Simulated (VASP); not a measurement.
# TeRh (P6_3mc) in VASP: notebook, part 2 of 2

VASP 6.6.1. Earlier steps stand in the parts before.

## 3. Single point, PBEsol (all Te atoms moved +0.150 Å, as atom 1 along Cartesian [0 0 1])

Contents of INCAR:

```
SYSTEM = TeRh
  PREC = Accurate
  ENCUT = 520
  EDIFF = 1E-6
  ISMEAR = 0
  SIGMA = 0.15
  LREAL = .FALSE.
  LASPH = .TRUE.
  NELM = 100
  ALGO = Fast
  ISIF = 2
  LWAVE = .FALSE.
  LCHARG = .FALSE.
  GGA = PS
  NBANDS = 29
```

Contents of KPOINTS:

```
Automatic mesh
0
G
  12 12 8
  0 0 0
```

Contents of POSCAR:

```
TeRh
1.0
    3.9899994106      0.0000000000      0.0000000000
   -1.9949997053      3.4554408507      0.0000000000
    0.0000000000      0.0000000000      5.6600000000
Te Rh
2 2
Direct
    0.3333333333      0.6666666667      0.2765017668
    0.6666666667      0.3333333333      0.7765017668
    0.0000000000      0.0000000000      0.0000000000
    0.0000000000      0.0000000000      0.5000000000
```

Potentials or basis: VASP PAW PBE potentials, release 64 (Te, Rh_pv).

Started as:

```bash
cat potpaw_PBE.64/Te/POTCAR potpaw_PBE.64/Rh_pv/POTCAR > POTCAR
mpirun -np 1 vasp_std > vasp.out
```

OUTCAR:

```text
SYSTEM = TeRh
   PREC = Accurate
   ENCUT = 520
   EDIFF = 1E-6
   ISMEAR = 0
   LREAL = .FALSE.
   LASPH = .TRUE.
   NELM = 100
   ISIF = 2
   GGA = PS

 ion  position               nearest neighbor table
   1  0.333  0.667  0.277-   4 2.63   4 2.63   4 2.63   3 2.78   3 2.78   3 2.78   2 3.65   2 3.65
                             2 3.65   2 3.65   2 3.65   2 3.65
   2  0.667  0.333  0.777-   3 2.63   3 2.63   3 2.63   4 2.78   4 2.78   4 2.78   1 3.65   1 3.65
                             1 3.65   1 3.65   1 3.65   1 3.65
   3  0.000  0.000  0.000-   2 2.63   2 2.63   2 2.63   1 2.78   1 2.78   1 2.78   4 2.83   4 2.83

   4  0.000  0.000  0.500-   1 2.63   1 2.63   1 2.63   2 2.78   2 2.78   2 2.78   3 2.83   3 2.83

  LATTYP: Found a hexagonal cell.
 ALAT       =     3.9899994106
 C/A-ratio  =     1.4185465755

  Lattice vectors:

 A1 = (   3.9899994106,   0.0000000000,   0.0000000000)
 A2 = (  -1.9949997053,   3.4554408507,   0.0000000000)
 A3 = (   0.0000000000,   0.0000000000,   5.6600000000)

Analysis of symmetry for initial positions (statically):
=====================================================================
 Subroutine PRICEL returns:
 Original cell was already a primitive cell.

 Routine SETGRP: Setting up the symmetry group for a
[... 180 lines left out ...]
 fundamental gap:      0.0157095707
 Fermi energy:        10.4580031878

 k-point     1 :       0.0000    0.0000    0.0000
  band No.  band energies     occupation
      1     -35.9843      2.00000
      2     -35.8115      2.00000
      3     -35.8115      2.00000
      4     -35.7863      2.00000
      5     -35.7863      2.00000
      6     -35.7388      2.00000
[... 757 lines left out ...]
     28      17.0526      0.00000
     29      18.3043      0.00000

 [... further k-points ...]

------------------------ aborting loop because EDIFF is reached ----------------------------------------

  FORCE on cell =-STRESS in cart. coord.  units (eV):
  Direction    XX          YY          ZZ          XY          YZ          ZX
  --------------------------------------------------------------------------------------
  -------------------------------------------------------------------------------------
  Total        0.6683503      0.6683503     -0.3534058      0.0000000      0.0000000      0.0000000
  in kB       13.7221449     13.7221449     -7.2559039      0.0000000      0.0000000      0.0000000
  external PRESSURE =       6.7294620 kB  Pullay stress =       0.0000000 kB

 VOLUME and BASIS-vectors are now :
 -----------------------------------------------------------------------------
  energy-cutoff  :      520.00
  volume of cell :       78.04
      direct lattice vectors                 reciprocal lattice vectors
     3.989999411  0.000000000  0.000000000     0.250626603  0.144699337  0.000000000
    -1.994999705  3.455440851  0.000000000     0.000000000  0.289398674  0.000000000
     0.000000000  0.000000000  5.660000000     0.000000000  0.000000000  0.176678445

 POSITION                                       TOTAL-FORCE (eV/Angst)
 -----------------------------------------------------------------------------------
     -0.00000      2.30363      1.56500        -0.000000     -0.000000     -0.528383
      1.99500      1.15181      4.39500         0.000000      0.000000     -0.528383
      0.00000      0.00000      0.00000         0.000000      0.000000      0.528383
      0.00000      0.00000      2.83000         0.000000      0.000000      0.528383
 -----------------------------------------------------------------------------------
    total drift:                               -0.000000     -0.000000     -0.000539

  FREE ENERGIE OF THE ION-ELECTRON SYSTEM (eV)
  ---------------------------------------------------
  free  energy   TOTEN  =       -24.5764635643 eV

  energy  without entropy=      -24.5472206183  energy(sigma->0) =      -24.56184209
```

OSZICAR:

```text
N       E                     dE             d eps       ncg     rms          rms(c)
DAV:   1     0.375553775914E+03    0.37555E+03   -0.23238E+04  6102   0.141E+03
DAV:   2    -0.103340665501E+02   -0.38589E+03   -0.37564E+03  6064   0.390E+02
DAV:   3    -0.247238417017E+02   -0.14390E+02   -0.14132E+02  6443   0.752E+01
DAV:   4    -0.249414380806E+02   -0.21760E+00   -0.21728E+00  6136   0.909E+00
DAV:   5    -0.249462158905E+02   -0.47778E-02   -0.47776E-02  6313   0.136E+00    0.154E+01
RMM:   6    -0.246712050675E+02    0.27501E+00   -0.48029E-01  5560   0.495E+00    0.849E+00
RMM:   7    -0.246095796805E+02    0.61625E-01   -0.24376E-01  5631   0.205E+00    0.261E+00
RMM:   8    -0.245776450367E+02    0.31935E-01   -0.12512E-01  5696   0.245E+00    0.727E-01
RMM:   9    -0.245763272017E+02    0.13178E-02   -0.11849E-02  5998   0.716E-01    0.169E-01
RMM:  10    -0.245764549623E+02   -0.12776E-03   -0.17572E-03  6721   0.235E-01    0.128E-01
RMM:  11    -0.245764620592E+02   -0.70968E-05   -0.14604E-04  6838   0.764E-02    0.894E-02
RMM:  12    -0.245764626718E+02   -0.61268E-06   -0.45588E-05  6084   0.383E-02    0.229E-02
RMM:  13    -0.245764637021E+02   -0.10302E-05   -0.13998E-05  6308   0.240E-02    0.787E-03
RMM:  14    -0.245764635643E+02    0.13780E-06   -0.29325E-06  4378   0.111E-02
   1 F= -.24576464E+02 E0= -.24561842E+02  d E =-.292429E-01
```

stdout:

```text
POSCAR found type information on POSCAR TeRh
 POSCAR found :  2 types and       4 ions
 scaLAPACK will be used
 -----------------------------------------------------------------------------
|                                                                             |
|                                                                             |
|     You enforced a specific xc type in the INCAR file but a different       |
|     I HOPE YOU KNOW WHAT YOU ARE DOING!                                     |
|                                                                             |
 -----------------------------------------------------------------------------

 LDA part: xc-table for (Slater+PW92), standard interpolation
 POSCAR, INCAR and KPOINTS ok, starting setup
 FFT: planning ... GRIDC
 FFT: planning ... GRID_SOFT
 FFT: planning ... GRID
 WAVECAR not read
 entering main loop
```

It took 3.5 min on 1 thread of Oxide Virtual Turin-like, shared host; peak memory 0.28 GiB.

What came out:

```
Free energy            : -24.5765 eV
Pressure               : 0.7 GPa
Largest force          : 0.528 eV/Å
Band gap on the k mesh : zero (bands 21 and 22 overlap by 2.83 eV)
```

Forces in eV/Å, atoms in the order of the input:
```
Te   0.000  0.000 -0.528
Te   0.000  0.000 -0.528
Rh   0.000  0.000  0.528
Rh   0.000  0.000  0.528
```

Stress tensor (GPa, compression positive):
```
 1.37  0.00  0.00
 0.00  1.37  0.00
 0.00  0.00 -0.73
```

Caveat: the cell differs from its parent crystal (all Te atoms moved +0.150 Å, as atom 1 along Cartesian [0 0 1]); the PAW data sets were made with another functional, which shifts forces and pressure a little; spin-orbit coupling is left out, which moves the levels of the heavy elements.
